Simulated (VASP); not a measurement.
# ScZn (Pm-3m) in VASP: a series of runs

ScZn is run at these levels: PBEsol; tasks: single point.

Program: VASP 6.6.1. These are calculated values, not measurements. Logs are shortened: lines on timing, memory, paths and dates and some standing lists are left out, and cuts for length are marked.

### 1 The cell of the first run

The structure is cubic, space group Pm-3m (No. 221). The conventional cell has a = 3.285 Å, b = 3.285 Å, c = 3.285 Å, α = 90.00°, β = 90.00°, γ = 90.00°. Within 3.7 Å of Sc (site symmetry m-3m) lie 8 Zn at 2.84 Å and 6 Sc at 3.28 Å. Zn (site symmetry m-3m) has 8 Sc at 2.84 Å and 6 Zn at 3.28 Å within 3.7 Å.

### 2 Single point, PBEsol

Contents of INCAR:

```
  ALGO = Normal
  EDIFF = 1E-7
  ENCUT = 520
  GGA = PS
  ISIF = 2
  ISMEAR = -1
  LASPH = T
  LCHARG = T
  LELF = T
  LREAL = F
  LVHAR = T
  LWAVE = F
  NBANDS = 18
  NELM = 60
  PREC = Accurate
  SIGMA = 0.05
```

Contents of KPOINTS:

```
k-points
0
Gamma
  13 13 13
```

Contents of POSCAR:

```
ScZn
1.0
    3.2848958555      0.0000000000      0.0000000000
    0.0000000000      3.2848958555      0.0000000000
    0.0000000000      0.0000000000      3.2848958555
Sc Zn
1 1
Direct
    0.0000000000      0.0000000000      0.0000000000
    0.5000000000      0.5000000000      0.5000000000
```

Potentials or basis: VASP PAW PBE potentials, release 64 (Sc_sv, Zn).

On the command line:

```console
> cat potpaw_PBE.64/Sc_sv/POTCAR potpaw_PBE.64/Zn/POTCAR > POTCAR
> mpirun -np 1 vasp_std > vasp.out
```

OUTCAR:

```text
EDIFF = 1E-7
   ENCUT = 520
   GGA = PS
   ISIF = 2
   ISMEAR = -1
   LASPH = T
   LREAL = F
   NELM = 60
   PREC = Accurate

 ion  position               nearest neighbor table
   1  0.000  0.000  0.000-   2 2.84   2 2.84   2 2.84   2 2.84   2 2.84   2 2.84   2 2.84   2 2.84

   2  0.500  0.500  0.500-   1 2.84   1 2.84   1 2.84   1 2.84   1 2.84   1 2.84   1 2.84   1 2.84

  LATTYP: Found a simple cubic cell.
 ALAT       =     3.2848958555

  Lattice vectors:

 A1 = (   3.2848958555,   0.0000000000,   0.0000000000)
 A2 = (   0.0000000000,   3.2848958555,   0.0000000000)
 A3 = (   0.0000000000,   0.0000000000,   3.2848958555)

Analysis of symmetry for initial positions (statically):
=====================================================================
 Subroutine PRICEL returns:
 Original cell was already a primitive cell.

 Routine SETGRP: Setting up the symmetry group for a
 simple cubic supercell.

 Subroutine GETGRP returns: Found 48 space group operations
 (whereof 48 operations were pure point group operations)
 out of a pool of 48 trial point group operations.

The static configuration has the point symmetry O_h .

Analysis of symmetry for dynamics (positions and initial velocities):
=====================================================================
 Subroutine PRICEL returns:
 Original cell was already a primitive cell.

 Routine SETGRP: Setting up the symmetry group for a
 simple cubic supercell.

 Subroutine GETGRP returns: Found 48 space group operations
 (whereof 48 operations were pure point group operations)
 out of a pool of 48 trial point group operations.

The dynamic configuration has the point symmetry O_h .

 Subroutine INISYM returns: Found 48 space group operations
 (whereof 48 operations are pure point group operations),
 and found     1 'primitive' translations

----------------------------------------------------------------------------------------

                                     Primitive cell

  volume of cell :      35.4458

  direct lattice vectors                    reciprocal lattice vectors
     3.284895855  0.000000000  0.000000000     0.304423654  0.000000000  0.000000000
     0.000000000  3.284895855  0.000000000     0.000000000  0.304423654  0.000000000
     0.000000000  0.000000000  3.284895855     0.000000000  0.000000000  0.304423654

  length of vectors
     3.284895855  3.284895855  3.284895855     0.304423654  0.304423654  0.304423654

  position of ions in fractional coordinates (direct lattice)
     0.000000000  0.000000000  0.000000000
     0.500000000  0.500000000  0.500000000

  ion indices of the primitive-cell ions
   primitive index   ion index
                 1           1
                 2           2

----------------------------------------------------------------------------------------

 KPOINTS: k-points

Automatic generation of k-mesh.
 Grid dimensions read from file:
 generate k-points for:   13   13   13

 Generating k-lattice:

  Cartesian coordinates                     Fractional coordinates (reciprocal lattice)
     0.023417204  0.000000000  0.000000000     0.076923077  0.000000000  0.000000000
     0.000000000  0.023417204  0.000000000     0.000000000  0.076923077  0.000000000
     0.000000000  0.000000000  0.023417204     0.000000000  0.000000000  0.076923077

  Length of vectors
     0.023417204  0.023417204  0.023417204

  Shift w.r.t. Gamma in fractional coordinates (k-lattice)
     0.000000000  0.000000000  0.000000000

 Subroutine IBZKPT returns following result:
 ===========================================

 Found     84 irreducible k-points:

 Following reciprocal coordinates:
            Coordinates               Weight
  0.000000  0.000000  0.000000      1.000000
  0.076923  0.000000  0.000000      6.000000
  0.153846  0.000000  0.000000      6.000000
  0.230769  0.000000  0.000000      6.000000
  0.307692  0.000000  0.000000      6.000000
  0.384615  0.000000  0.000000      6.000000
[... 16 lines left out ...]
  0.307692  0.307692  0.000000     12.000000
  0.384615  0.307692  0.000000     24.000000
 [... further k-points ...]
   k-points           NKPTS =     84   k-points in BZ     NKDIM =     84   number of bands    NBANDS=     18
   number of dos      NEDOS =    301   number of ions     NIONS =      2
   total plane-waves  NPLWV =  13824
   dimension x,y,z NGX =    24 NGY =   24 NGZ =   24
   dimension x,y,z NGXF=    48 NGYF=   48 NGZF=   48
   ions per type =               1   1
   NGX,Y,Z   is equivalent  to a cutoff of  12.15, 12.15, 12.15 a.u.
   NGXF,Y,Z  is equivalent  to a cutoff of  24.29, 24.29, 24.29 a.u.
 SYSTEM =  unknown system
   PREC   = accura    normal or accurate (medium, high low for compatibility)
   ISTART =      0    job   : 0-new  1-cont  2-samecut
   ICHARG =      2    charge: 1-file 2-atom 10-const
   ISPIN  =      1    spin polarized calculation?
   LNONCOLLINEAR =      F non collinear calculations
   LSORBIT =      F    spin-orbit coupling
   LASPH  =      T    aspherical Exc in radial PAW
   ENCUT  =  520.0 eV  38.22 Ry    6.18 a.u.   6.11  6.11  6.11*2*pi/ulx,y,z
   NELM   =     60;   NELMIN=  2; NELMDL= -5     # of ELM steps
   EDIFF  = 0.1E-06   stopping-criterion for ELM
   LREAL  =      F    real-space projection
   EDIFFG = 0.1E-05   stopping-criterion for IOM
   NSW    =      0    number of steps for IOM
   IBRION =     -1    ionic relax: 0-MD 1-quasi-New 2-CG
   NFREE  =      0    steps in history (QN), initial steepest desc. (CG)
   ISIF   =      2    stress and relaxation
   ISYM   =      2    0-nonsym 1-usesym 2-fastsym
   POTIM  = 0.5000    time-step for ionic-motion
   TEBEG  =    0.0;   TEEND  =   0.0 temperature during run
   PSTRESS=    0.0 pullay stress
   NELECT =      23.0000    total number of electrons
   NUPDOWN=      -1.0000    fix difference up-down
   EMIN   =  10.00;   EMAX   =-10.00  energy-range for DOS
   EFERMI =   0.00;   METHOD = LEGACY
   ISMEAR =    -1;   SIGMA  =   0.05  broadening in eV -4-tet -1-fermi 0-gaus
   EFERMI_NEDOS =   21; number of points for ismear=-14 and -15
   IALGO  =     38    algorithm
   IMIX   =      4    mixing-type and parameters
     AMIX     =   0.40;   BMIX     =  1.00
     AMIX_MAG =   1.60;   BMIX_MAG =  1.00
  volume/ion in A,a.u.               =      17.72       119.60
  Fermi-wavevector in a.u.,A,eV,Ry     =   1.417302  2.678313 27.330648  2.008746
  Thomas-Fermi vector in A             =   2.538547
   LORBIT       =      0    0 simple, 1 ext, 2 COOP (PROOUT), +10 PAW based schemes
   GGA     = PS    functional components
   LHFCALC =     F    Hartree Fock is set to
   AEXX    =    0.0000 exact exchange contribution
   IVDW    =     0    specifies the selected vdW correction
   LEPSILON=     F    determine dielectric tensor
   LRPA    =     F    only Hartree local field effects (RPA)
 non-spin polarized calculation
  energy-cutoff  :      520.00
  volume of cell :       35.45
 maximum number of plane-waves:       970
   NGX = 13   NGY = 13   NGZ = 13

 number of electron      22.9999969 magnetization

 Free energy of the ion-electron system (eV)
  ---------------------------------------------------
  ext. energy  EPLUGINS =         0.00000000
  ---------------------------------------------------
  free energy    TOTEN  =        -8.96601516 eV

  energy without entropy =       -8.94971108  energy(sigma->0) =       -8.95786312

 E-fermi :   3.8843     XC(G=0): -11.2106

 val. band max:        3.8719206433   @ k =   0.1538   0.1538   0.0769
 cond. band min:       3.8846737914   @ k =   0.3077   0.2308   0.1538
 fundamental gap:      0.0127531482
 Fermi energy:         3.8842704060

 k-point     1 :       0.0000    0.0000    0.0000
  band No.  band energies     occupation
      1     -45.4041      2.00000
      2     -24.0361      2.00000
      3     -24.0361      2.00000
      4     -24.0361      2.00000
      5      -3.9723      2.00000
      6      -3.3706      2.00000
[... 10 lines left out ...]
     17       9.5589      0.00000
     18       9.5589      0.00000

 k-point     2 :       0.0769    0.0000    0.0000
  band No.  band energies     occupation
      1     -45.4030      2.00000
      2     -24.0492      2.00000
      3     -24.0350      2.00000
      4     -24.0350      2.00000
      5      -3.8794      2.00000
      6      -3.3647      2.00000
[... 10 lines left out ...]
     17       9.8401      0.00000
     18       9.8401      0.00000

 k-point     3 :       0.1538    0.0000    0.0000
  band No.  band energies     occupation
      1     -45.3998      2.00000
      2     -24.0854      2.00000
      3     -24.0321      2.00000
      4     -24.0321      2.00000
      5      -3.6153      2.00000
      6      -3.3481      2.00000
[... 10 lines left out ...]
     17      10.5179      0.00000
     18      10.5179      0.00000

 k-point     4 :       0.2308    0.0000    0.0000
  band No.  band energies     occupation
      1     -45.3953      2.00000
      2     -24.1360      2.00000
      3     -24.0278      2.00000
      4     -24.0278      2.00000
      5      -3.3489      2.00000
      6      -3.3247      2.00000
[... 375 lines left out ...]
      4     -24.0085      2.00000
      5      -3.2618      2.00000
      6      -3.2475      2.00000
[... 10 lines left out ...]
     17      10.9255      0.00000
     18      12.5752      0.00000

 k-point    23 :       0.3077    0.3077    0.0000
  band No.  band energies     occupation
      1     -45.3772      2.00000
      2     -24.1728      2.00000
      3     -24.1653      2.00000
      4     -24.0098      2.00000
      5      -3.2822      2.00000
      6      -3.2551      2.00000
[... 10 lines left out ...]
     17       9.6247      0.00000
     18      13.1870      0.00000

 k-point    24 :       0.3846    0.3077    0.0000
  band No.  band energies     occupation
      1     -45.3733      2.00000
      2     -24.2109      2.00000
      3     -24.1630      2.00000
      4     -24.0059      2.00000
      5      -3.2987      2.00000
      6      -3.2699      2.00000
[... 10 lines left out ...]
     17       9.8614      0.00000
     18      12.2549      0.00000

 [... further k-points ...]

------------------------ aborting loop because EDIFF is reached ----------------------------------------

  FORCE on cell =-STRESS in cart. coord.  units (eV):
  Direction    XX          YY          ZZ          XY          YZ          ZX
  --------------------------------------------------------------------------------------
  -------------------------------------------------------------------------------------
  Total        0.3327008      0.3327008      0.3327008      0.0000000     -0.0000000      0.0000000
  in kB       15.0383298     15.0383298     15.0383298      0.0000000     -0.0000000      0.0000000
  external PRESSURE =      15.0383298 kB  Pullay stress =       0.0000000 kB

 VOLUME and BASIS-vectors are now :
 -----------------------------------------------------------------------------
  energy-cutoff  :      520.00
  volume of cell :       35.45
      direct lattice vectors                 reciprocal lattice vectors
     3.284895855  0.000000000  0.000000000     0.304423654  0.000000000  0.000000000
     0.000000000  3.284895855  0.000000000     0.000000000  0.304423654  0.000000000
     0.000000000  0.000000000  3.284895855     0.000000000  0.000000000  0.304423654

 POSITION                                       TOTAL-FORCE (eV/Angst)
 -----------------------------------------------------------------------------------
      0.00000      0.00000      0.00000         0.000000      0.000000      0.000000
      1.64245      1.64245      1.64245         0.000000      0.000000      0.000000
 -----------------------------------------------------------------------------------
    total drift:                                0.000000      0.000000     -0.000000

  FREE ENERGIE OF THE ION-ELECTRON SYSTEM (eV)
  ---------------------------------------------------
  free  energy   TOTEN  =        -8.9660151627 eV

  energy  without entropy=       -8.9497110811  energy(sigma->0) =       -8.95786312
```

Run time: 13 s. Hardware: 1 thread of Intel Xeon 6975P-C (Granite Rapids), shared host; peak memory 0.18 GiB.

What came out:

```yaml
Free_energy: -8.9660 eV
Pressure: 1.5 GPa
Band_gap_on_the_k_mesh: zero (an odd number of electrons rules out a gap without spin polarisation)
```

Caveat: the PAW data sets were made with another functional, which shifts forces and pressure a little.

### 3 Single point, PBEsol

This run uses another cell than the first one, of 17.99 Å³/atom.

Contents of INCAR:

```
ALGO = Normal ; EDIFF = 1E-7
ENCUT = 520 ; GGA = PS
ISIF = 2 ; ISMEAR = -1
LASPH = True ; LCHARG = False
LREAL = False ; LWAVE = False
NBANDS = 18 ; NELM = 100
PREC = Accurate ; SIGMA = 0.05
```

KPOINTS is that of step 2.

Contents of POSCAR:

```
ScZn
1.0
    3.3014865200      0.0000000000      0.0000000000
    0.0000000000      3.3014865200      0.0000000000
    0.0000000000      0.0000000000      3.3014865200
Sc Zn
1 1
Direct
    0.0000000000      0.0000000000      0.0000000000
    0.5000000000      0.5000000000      0.5000000000
```

Potentials or basis: VASP PAW PBE potentials, release 64 (Sc_sv, Zn).

On the command line:

```console
> cat potpaw_PBE.64/Sc_sv/POTCAR potpaw_PBE.64/Zn/POTCAR > POTCAR
> mpirun -np 1 vasp_std > vasp.out
```

Run time: 23 s. Hardware: 1 thread of Intel Xeon 6975P-C (Granite Rapids), shared host; peak memory 0.19 GiB.

Results (log left out):

```
Free energy            : -8.9691 eV
Pressure               : 0.2 GPa
Band gap on the k mesh : zero (an odd number of electrons rules out a gap without spin polarisation)
```

Levels at points of the mesh, in eV from the Fermi level:
```
           k point  band 9  band 10  band 11  band 12  band 13  band 14
(0.00, 0.00, 0.00)   -6.90    -6.90     0.08     0.08     3.07     3.07
```

Caveat: the PAW data sets were made with another functional, which shifts forces and pressure a little.

### 4 Single point, PBEsol

This run uses another cell than the first one, of 17.99 Å³/atom.

Contents of INCAR:

```
SYSTEM = ScZn
  PREC = Accurate
  ENCUT = 520
  EDIFF = 1E-6
  ISMEAR = -1
  SIGMA = 0.05
  LREAL = .FALSE.
  LASPH = .TRUE.
  NELM = 100
  ALGO = Normal
  ISIF = 2
  LWAVE = .FALSE.
  LCHARG = .FALSE.
  GGA = PS
  NBANDS = 18
```

Contents of KPOINTS:

```
regular mesh
0
G
  13 13 13
  0 0 0
```

POSCAR is that of step 3.

On the command line:

```console
> cat potpaw_PBE.64/Sc_sv/POTCAR potpaw_PBE.64/Zn/POTCAR > POTCAR
> mpirun -np 1 vasp_std > vasp.out
```

Wall time 19 s (1 thread of Intel Xeon 6975P-C (Granite Rapids), shared host); peak memory 0.19 GiB.

Results (log left out):

```yaml
Free_energy: -8.9691 eV
Pressure: 0.2 GPa
Band_gap_on_the_k_mesh: zero (an odd number of electrons rules out a gap without spin polarisation)
```

Levels at points of the mesh, in eV from the Fermi level:
| k point | band 8 | band 9 | band 10 | band 11 | band 12 | band 13 | band 14 | band 15 |
| --- | --- | --- | --- | --- | --- | --- | --- | --- |
| (0.00, 0.00, 0.00) | -6.90 | -6.90 | -6.90 | 0.08 | 0.08 | 3.07 | 3.07 | 3.07 |

Caveat: the PAW data sets were made with another functional, which shifts forces and pressure a little.

### 5 Single point, PBEsol

This run uses another cell than the first one, of 18.26 Å³/atom.

Contents of INCAR:

```
SYSTEM = ScZn
PREC = Accurate ; ENCUT = 520
EDIFF = 1E-6 ; ISMEAR = -1
SIGMA = 0.05 ; LREAL = .FALSE.
LASPH = .TRUE. ; NELM = 80
ALGO = Normal ; ISIF = 2
LWAVE = .FALSE. ; LCHARG = .TRUE.
GGA = PS ; LELF = .TRUE.
LVHAR = .TRUE. ; NBANDS = 18
```

KPOINTS is that of step 4.

Contents of POSCAR:

```
ScZn
1.0
    3.3179120965      0.0000000000      0.0000000000
    0.0000000000      3.3179120965      0.0000000000
    0.0000000000      0.0000000000      3.3179120965
Sc Zn
1 1
Direct
    0.0000000000      0.0000000000      0.0000000000
    0.5000000000      0.5000000000      0.5000000000
```

On the command line:

```console
> cat potpaw_PBE.64/Sc_sv/POTCAR potpaw_PBE.64/Zn/POTCAR > POTCAR
> mpirun -np 1 vasp_std > vasp.out
```

It took 21 s on 1 thread of Intel Xeon 6975P-C (Granite Rapids), shared host; peak memory 0.19 GiB.

Results (log left out):

- Free energy: -8.9678 eV
- Pressure: -1.1 GPa
- Band gap on the k mesh: zero (an odd number of electrons rules out a gap without spin polarisation)

Levels at points of the mesh, in eV from the Fermi level:
| k point | band 7 | band 8 | band 9 | band 10 | band 11 | band 12 | band 13 | band 14 | band 15 | band 16 |
| --- | --- | --- | --- | --- | --- | --- | --- | --- | --- | --- |
| (0.00, 0.00, 0.00) | -7.19 | -6.87 | -6.87 | -6.87 | 0.08 | 0.08 | 3.02 | 3.02 | 3.02 | 5.53 |

Caveat: the PAW data sets were made with another functional, which shifts forces and pressure a little.

### 6 Overview

| cell | gap on the mesh (eV) | pressure (GPa) |
| --- | --- | --- |
| a = 3.285 Å, 2 atoms | none | 1.5 |
| a = 3.301 Å, 2 atoms | none | 0.2 |
| a = 3.318 Å, 2 atoms | none | -1.1 |

Alike in all rows: task single point; level PBEsol; potentials or basis VASP PAW PBE potentials, release 64 (Sc_sv, Zn); no spin polarisation; k mesh 13 × 13 × 13; cutoff (eV) 520; smearing fermi-dirac 0.05 eV.

Caveats: the PAW data sets were made with another functional, which shifts forces and pressure a little.

Absolute energies hang on the potentials; compare differences alone.
